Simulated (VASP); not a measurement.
# Lattice of CaCo2As2 across functionals and dispersion corrections, part 5 of 7

Which functional gives the lattice of CaCo2As2 as experiment finds it, and is a dearer one worth its cost? The start is a computed cell from the Materials Project.

VASP 6.6.1, plane waves and PAW; the level of theory is named at each step.

Still holding for the runs below: The magnetic order is the lowest of the few collinear ones that converged above; longer or canted patterns were not tried.

So far. Step 7 (The orders side by side): The session goes on in the lowest magnetic state found: ferromagnetic. The next one lies 0.8 meV an atom higher. Differences this small don't decide the order on unrelaxed cells. Step 8 (Relaxation with LDA): It ends with a largest force of 0.009 eV/Å and a pressure of -0.06 GPa. The conventional cell has a = 3.903 and c = 10.042 Å. The largest moment is 0.49 μB.

## Step 9: Relaxation with PBEsol

This step: PBEsol, spin-polarised from a ferromagnetic start; plane waves and PAW (Ca_sv, Co, As) (VASP 6.6.1).

PBEsol restores the gradient expansion of exchange and is tuned for the cells of solids.

Contents of INCAR:

```
SYSTEM = CaCo2As2
PREC = Accurate
ENCUT = 520
EDIFF = 1E-06
NELM = 100
ISMEAR = -1
SIGMA = 0.05
LREAL = .FALSE.
ALGO = Normal
GGA = PS
NBANDS = 28
ISPIN = 2
MAGMOM = 0.01 0.58 0.58 0.01 0.01
LASPH = .TRUE.
LMAXMIX = 4
LORBIT = 11
LWAVE = .FALSE.
LCHARG = .FALSE.
KPAR = 8
IBRION = 2
NSW = 60
ISIF = 3
EDIFFG = -0.01
```

Contents of POSCAR:

```
CaCo2As2
1.0
   -2.0043614094      2.0043614094      5.0470084001
    2.0043614094     -2.0043614094      5.0470084001
    2.0043614094      2.0043614094     -5.0470084001
Ca Co As
1 2 2
Direct
    0.0000000000      0.0000000000      0.0000000000
    0.7500000000      0.2500000000      0.5000000000
    0.2500000000      0.7500000000      0.5000000000
    0.3634838400      0.3634838400      0.0000000000
    0.6365161600      0.6365161600      0.0000000000
```

Contents of KPOINTS:

```
Automatic mesh
0
Gamma
8 8 8
0 0 0
```

PAW data sets: Ca_sv, Co and As (PBE family, release 64).

Command:

```bash
$ mpirun -np 8 vasp_std
```

Output:

```text
[banner, memory and clock lines left out]
running    8 mpi-ranks, on    1 nodes
 distrk:  each k-point on    1 cores,    8 groups
 distr:  one band on    1 cores,    1 groups

 POSCAR found type information on POSCAR CaCoAs
 POSCAR found :  3 types and       5 ions
 [... a notice as in an earlier step ...]

 [... a notice as in an earlier step ...]

 LDA part: xc-table for (Slater+PW92), standard interpolation
 POSCAR, INCAR and KPOINTS ok, starting setup
 FFT: planning ... GRIDC
 FFT: planning ... GRID_SOFT
 FFT: planning ... GRID
 WAVECAR not read
 entering main loop
       N       E                     dE             d eps       ncg     rms          rms(c)
DAV:   1     0.282689944160E+03    0.28269E+03   -0.16790E+04  6608   0.142E+03
DAV:   2    -0.147624657779E+02   -0.29745E+03   -0.28701E+03  6660   0.340E+02
DAV:   3    -0.328932684491E+02   -0.18131E+02   -0.17540E+02  7948   0.959E+01
DAV:   4    -0.338584356507E+02   -0.96517E+00   -0.95252E+00 11656   0.183E+01
DAV:   5    -0.338759007326E+02   -0.17465E-01   -0.17435E-01  8624   0.210E+00    0.183E+01
DAV:   6    -0.444808099650E+02   -0.10605E+02   -0.94754E+01  8900   0.113E+02    0.312E+01
DAV:   7    -0.309179168142E+02    0.13563E+02   -0.33518E+01  8152   0.852E+01    0.431E+00
DAV:   8    -0.311242890916E+02   -0.20637E+00   -0.50305E+00 10004   0.136E+01    0.340E+00
DAV:   9    -0.310817388620E+02    0.42550E-01   -0.45393E-01 10316   0.712E+00    0.951E-01
DAV:  10    -0.310884726224E+02   -0.67338E-02   -0.34979E-02 10444   0.144E+00    0.261E-01
DAV:  11    -0.310885769484E+02   -0.10433E-03   -0.24811E-03 10188   0.407E-01    0.120E-01
DAV:  12    -0.310885756000E+02    0.13484E-05   -0.21076E-04  9440   0.130E-01    0.595E-02
DAV:  13    -0.310885844817E+02   -0.88817E-05   -0.78825E-05  9880   0.884E-02    0.303E-02
DAV:  14    -0.310885905536E+02   -0.60719E-05   -0.12125E-05  8892   0.370E-02    0.131E-02
DAV:  15    -0.310885903587E+02    0.19488E-06   -0.37313E-06  8392   0.177E-02
   1 F= -.31088590E+02 E0= -.31077174E+02  d E =-.310886E+02  mag=     1.3373
 curvature:   0.00 expect dE= 0.000E+00 dE for cont linesearch  0.000E+00
 trial: gam= 0.00000 g(F)=  0.202E-02 g(S)=  0.405E-01 ort = 0.000E+00 (trialstep = 0.100E+01)
 search vector abs. value=  0.426E-01
 bond charge predicted
       N       E                     dE             d eps       ncg     rms          rms(c)
DAV:   1    -0.315727306940E+02   -0.48414E+00   -0.72140E+00  7380   0.299E+01    0.584E+00
DAV:   2    -0.324913294191E+02   -0.91860E+00   -0.91623E+00  8752   0.391E+01    0.972E+00
DAV:   3    -0.311047444119E+02    0.13866E+01   -0.45606E+00  8336   0.302E+01    0.138E+00
DAV:   4    -0.311094539000E+02   -0.47095E-02   -0.33390E-01  8732   0.318E+00    0.943E-01
DAV:   5    -0.311015055717E+02    0.79483E-02   -0.36997E-02 11736   0.196E+00    0.363E-01
DAV:   6    -0.311015383311E+02   -0.32759E-04   -0.21668E-03  9912   0.321E-01    0.209E-01
DAV:   7    -0.311017743786E+02   -0.23605E-03   -0.45316E-04 12116   0.176E-01    0.127E-01
DAV:   8    -0.311018174011E+02   -0.43022E-04   -0.31220E-04 12000   0.147E-01    0.257E-02
DAV:   9    -0.311018178221E+02   -0.42105E-06   -0.21241E-05  7828   0.363E-02    0.101E-02
DAV:  10    -0.311018179265E+02   -0.10440E-06   -0.14805E-06  6652   0.121E-02
   2 F= -.31101818E+02 E0= -.31090649E+02  d E =-.132276E-01  mag=     1.2596
[...]
3 F= -.31104432E+02 E0= -.31093224E+02  d E =-.158421E-01  mag=     1.2805
[...]
4 F= -.31110975E+02 E0= -.31099512E+02  d E =-.654245E-02  mag=     1.2535
[...]
5 F= -.31111819E+02 E0= -.31100122E+02  d E =-.738674E-02  mag=     1.2377
[...]
6 F= -.31111858E+02 E0= -.31100164E+02  d E =-.391981E-04  mag=     1.2379
 trial-energy change:   -0.000039  1 .order   -0.000059   -0.000156    0.000038
 step:   0.6974(harm=  0.8393)  dis= 0.00036  next Energy=   -31.111865 (dE=-0.461E-04)
 bond charge predicted
       N       E                     dE             d eps       ncg     rms          rms(c)
DAV:   1    -0.311120550018E+02   -0.19658E-03   -0.29296E-03  7236   0.595E-01    0.114E-01
DAV:   2    -0.311124280126E+02   -0.37301E-03   -0.37698E-03  8684   0.807E-01    0.187E-01
DAV:   3    -0.311118728929E+02    0.55512E-03   -0.17437E-03  8580   0.571E-01    0.249E-02
DAV:   4    -0.311118671504E+02    0.57424E-05   -0.93724E-05  9488   0.515E-02    0.148E-02
DAV:   5    -0.311118656907E+02    0.14598E-05   -0.49226E-06  9128   0.237E-02    0.646E-03
DAV:   6    -0.311118656561E+02    0.34538E-07   -0.69591E-07  3832   0.795E-03
   7 F= -.31111866E+02 E0= -.31100169E+02  d E =-.464730E-04  mag=     1.2379
 curvature:  -0.23 expect dE=-0.103E-04 dE for cont linesearch -0.344E-06
 trial: gam= 0.40343 g(F)=  0.471E-05 g(S)=  0.405E-04 ort =-0.155E-04 (trialstep = 0.973E+00)
 search vector abs. value=  0.585E-04
 reached required accuracy - stopping structural energy minimisation
```

The job ended after 8 min (8 MPI ranks of Intel Xeon Platinum 8375C at 2.90GHz (Ice Lake), shared host; peak memory 4.7 GiB).

OUTCAR, selected parts (step 9):

```text
   NELECT =      38.0000    total number of electrons

 E-fermi :   7.4014

 spin component 1
 k-point     1 :       0.0000    0.0000    0.0000
  band No.  band energies     occupation
    ...
     15       5.9181      1.00000
     16       6.2597      1.00000
     17       6.3882      1.00000
     18       6.3882      1.00000
     19       6.5631      1.00000
     20       7.9668      0.00001
     21       8.7476      0.00000
     22       8.7476      0.00000
     23      10.2368      0.00000
     24      11.2179      0.00000
    ...

 k-point     2 :       0.1250    0.0000   -0.0000
  band No.  band energies     occupation
    ...
     15       5.9249      1.00000
     16       6.1651      1.00000
     17       6.1759      1.00000
     18       6.2784      1.00000
     19       6.8495      0.99998
     20       7.5436      0.05493
     21       8.5658      0.00000
     22       9.0823      0.00000
     23      10.7484      0.00000
     24      11.1341      0.00000
    ...

  Total       -0.0452388     -0.0452388      0.0100860      0.0000000     -0.0000000      0.0000000
  in kB       -0.9184296     -0.9184296      0.2047637      0.0000000     -0.0000000      0.0000000
  external PRESSURE =      -0.5440318 kB  Pullay stress =       0.0000000 kB

 POSITION                                       TOTAL-FORCE (eV/Angst)
 -----------------------------------------------------------------------------------
      0.00000      0.00000      0.00000        -0.000000     -0.000000      0.000000
      0.00000      1.97854      2.51997        -0.000000     -0.000000     -0.000000
      1.97854      0.00000      2.51997        -0.000000     -0.000000      0.000000
      0.00000      0.00000      3.69238         0.000000      0.000000     -0.006989
      0.00000      0.00000      6.38749         0.000000      0.000000      0.006989
 -----------------------------------------------------------------------------------
    total drift:                                0.000000     -0.000000      0.000000

  FREE ENERGIE OF THE ION-ELECTRON SYSTEM (eV)
  ---------------------------------------------------
  free  energy   TOTEN  =       -31.1118656561 eV

  energy  without entropy=      -31.0884731253  energy(sigma->0) =      -31.10016939

 magnetization (x)
# of ion       s       p       d       tot
------------------------------------------
    1       -0.001   0.001   0.008   0.007
    2        0.009   0.000   0.598   0.607
    3        0.009   0.000   0.598   0.607
    4        0.002   0.005  -0.003   0.005
    5        0.002   0.005  -0.003   0.005
--------------------------------------------------
tot          0.021   0.012   1.197   1.231

[... 8 parts as in an earlier step ...]

[... 15 further parts left out ...]
```

The PAW data sets were made with PBE, which is usual practice but a small mismatch for other functionals.

Step by step:

```
step  energy less that of the first step (eV)  largest force (eV/Å)  pressure (GPa)  volume (Å³)
   1                                   0.0000                0.1448           -2.25        81.10
   2                                  -0.0132                0.3712            1.47        78.46
   3                                  -0.0158                0.3056            0.39        79.19
   4                                  -0.0224                0.1034            0.19        78.95
   5                                  -0.0232                0.0016            0.12        78.82
   6                                  -0.0233                0.0100           -0.08        78.97
   7                                  -0.0233                0.0070           -0.05        78.92
```

```
conventional cell, symmetrised  before   after  change
                         a (Å)   4.009   3.957  -1.3 %
                         b (Å)   4.009   3.957  -1.3 %
                         c (Å)  10.094  10.080  -0.1 %
              volume (Å³/atom)   16.22   15.78  -2.7 %
```

The atoms that moved most (Å, as changes of fractional coordinates times the final cell):

```
atom     dx     dy      dz  length
 As4  0.000  0.000   0.029   0.029
 As5  0.000  0.000  -0.029   0.029
```

Final coordinates:

```xyz
5
Lattice="-1.9785 1.9785 5.0399 1.9785 -1.9785 5.0399 1.9785 1.9785 -5.0399" Properties=species:S:1:pos:R:3 pbc="T T T"
Ca    0.0000    0.0000    0.0000
Co    0.0000    1.9785    2.5200
Co    1.9785    0.0000    2.5200
As    0.0000    0.0000    3.6924
As    0.0000    0.0000    6.3875
```

Numbers from this step:

```
free energy (TOTEN)                               : -31.11 eV
energy at zero smearing                           : -31.10 eV
Fermi energy                                      : 7.401 eV
pressure                                          : -0.05440 GPa
moment of the cell, from the last line of the log : 1.238 μB
SCF cycles over all ionic steps                   : 61
```

Spin moment in the PAW sphere by atom:

```
atom  spin moment in the PAW sphere (μB)
 Ca1                               0.007
 Co2                               0.607
 Co3                               0.607
 As4                               0.005
 As5                               0.005
```

It ends at 15.78 Å³/atom, -2.7 % from the start, with -0.05 GPa left. The conventional cell has a = 3.957 and c = 10.080 Å. The largest moment is 0.61 μB.

## Step 10: Relaxation with r2SCAN

This step: r2SCAN, spin-polarised from a ferromagnetic start; plane waves and PAW (Ca_sv, Co, As) (VASP 6.6.1).

r2SCAN adds the kinetic-energy density, costs more than a GGA and is run with LASPH.

Edit INCAR of step 9 so:

```diff
@@ -9,3 +9,4 @@
 ALGO = Normal
-GGA = PS
+METAGGA = R2SCAN
+LASPH = .TRUE.
 NBANDS = 28
@@ -13,3 +14,2 @@
 MAGMOM = 0.01 0.58 0.58 0.01 0.01
-LASPH = .TRUE.
 LMAXMIX = 4
```

POSCAR is that of step 9.

KPOINTS is that of step 9.

Command:

```bash
$ mpirun -np 8 vasp_std
```

Output:

```text
[banner, memory and clock lines left out]
running    8 mpi-ranks, on    1 nodes
[...]
[... a notice as in an earlier step ...]

 [... a notice as in an earlier step ...]

 LDA part: xc-table for (None), standard interpolation
 POSCAR, INCAR and KPOINTS ok, starting setup
[...]
entering main loop
       N       E                     dE             d eps       ncg     rms          rms(c)
DAV:   1     0.253046821904E+03    0.25305E+03   -0.17325E+04  6608   0.146E+03
DAV:   2    -0.544820456843E+02   -0.30753E+03   -0.29678E+03  6664   0.351E+02
DAV:   3    -0.736967958170E+02   -0.19215E+02   -0.18595E+02  7924   0.101E+02
DAV:   4    -0.747954459347E+02   -0.10987E+01   -0.10811E+01 12024   0.192E+01
[...]
DAV:  10    -0.659984250897E+02   -0.99190E-02   -0.95676E-02  9712   0.341E+00    0.476E-01
DAV:  11    -0.659995440283E+02   -0.11189E-02   -0.10534E-02  9524   0.910E-01    0.180E-01
DAV:  12    -0.659999573578E+02   -0.41333E-03   -0.10874E-03  9912   0.281E-01    0.849E-02
[...]
DAV:   2    -0.660061541125E+02   -0.34045E-02   -0.45454E-02  8616   0.292E+00    0.615E-01
DAV:   3    -0.660001348451E+02    0.60193E-02   -0.18146E-02  8540   0.190E+00    0.905E-02
DAV:   4    -0.660001213852E+02    0.13460E-04   -0.11216E-03  9260   0.198E-01    0.638E-02
   2 F= -.66000072E+02 E0= -.65991697E+02  d E =0.278601E-05  mag=     1.6618
 trial-energy change:    0.000003  1 .order   -0.000012   -0.000237    0.000213
 step:   0.4773(harm=  0.5270)  dis= 0.00030  next Energy=   -66.000130 (dE=-0.550E-04)
[...]
N       E                     dE             d eps       ncg     rms          rms(c)
DAV:   1    -0.660008572949E+02   -0.78428E-03   -0.11624E-02  7088   0.124E+00    0.224E-01
DAV:   2    -0.660017918583E+02   -0.93456E-03   -0.12453E-02  8596   0.153E+00    0.322E-01
DAV:   3    -0.660001347149E+02    0.16571E-02   -0.49571E-03  8488   0.101E+00    0.470E-02
DAV:   4    -0.660001336767E+02    0.10382E-05   -0.31613E-04  9240   0.106E-01    0.346E-02
DAV:   5    -0.660001255049E+02    0.81718E-05   -0.28634E-05 10468   0.607E-02    0.145E-02
DAV:   6    -0.660001258041E+02   -0.29911E-06   -0.38043E-06  7744   0.195E-02
   3 F= -.66000126E+02 E0= -.65991746E+02  d E =-.507726E-04  mag=     1.6597
[...]
reached required accuracy - stopping structural energy minimisation
```

The job ended after 11 min (8 MPI ranks; peak memory 4.9 GiB).

OUTCAR, selected parts (step 10):

```text
  Total       -0.0284811     -0.0284811     -0.0135281      0.0000000      0.0000000     -0.0000000
  in kB       -0.5619505     -0.5619505     -0.2669179      0.0000000      0.0000000     -0.0000000
  external PRESSURE =      -0.4636063 kB  Pullay stress =       0.0000000 kB

 POSITION                                       TOTAL-FORCE (eV/Angst)
 -----------------------------------------------------------------------------------
      0.00000      0.00000      0.00000        -0.000000     -0.000000      0.000000
      0.00000      2.00513      2.52460        -0.000000     -0.000000      0.000000
      2.00513      0.00000      2.52460        -0.000000     -0.000000      0.000000
      0.00000      0.00000      3.67091         0.000000      0.000000     -0.001882
      0.00000      0.00000      6.42749         0.000000      0.000000      0.001882
 -----------------------------------------------------------------------------------
    total drift:                                0.000000     -0.000000      0.000000

  FREE ENERGIE OF THE ION-ELECTRON SYSTEM (eV)
  ---------------------------------------------------
  free  energy   TOTEN  =       -66.0001258041 eV

  energy  without entropy=      -65.9833652611  energy(sigma->0) =      -65.99174553

 magnetization (x)
# of ion       s       p       d       tot
------------------------------------------
    1       -0.001   0.000   0.005   0.004
    2        0.012  -0.002   0.847   0.857
    3        0.012  -0.002   0.847   0.857
    4        0.006   0.004  -0.007   0.002
    5        0.006   0.004  -0.007   0.002
--------------------------------------------------
tot          0.035   0.003   1.684   1.723

[... 2 parts as in an earlier step ...]

[... 2 further parts left out ...]
[key lines of the parts left out:]
E-fermi :   7.1982
```

Little changed from the start: no atom moved by 0.005 Å and no cell edge by 0.1 %.

It ends at 16.24 Å³/atom, +0.1 % from the start, with -0.05 GPa left. The conventional cell has a = 4.010 and c = 10.098 Å. The largest moment is 0.86 μB.

(Continued in part 6 of 7.)

[Lines on the potential files, build, host, timing and source positions are cut from VASP's logs without a mark.]

[Logs are printed without paths, hosts, clocks, repeated set-up lines and the standing remarks that a program may print on its own settings, such as how far it seeks lower states.]

[Hosts, paths, dates, database ids (printed as entryN), source tags and the programs' standing remarks are cut or masked in the printed files.]

[A measured line is paired with the nearest computed mode of its activity, which favours agreement.]

[In band tables of VASP the shares of atoms and orbitals are scaled to a sum of 1 inside the atoms' spheres.]
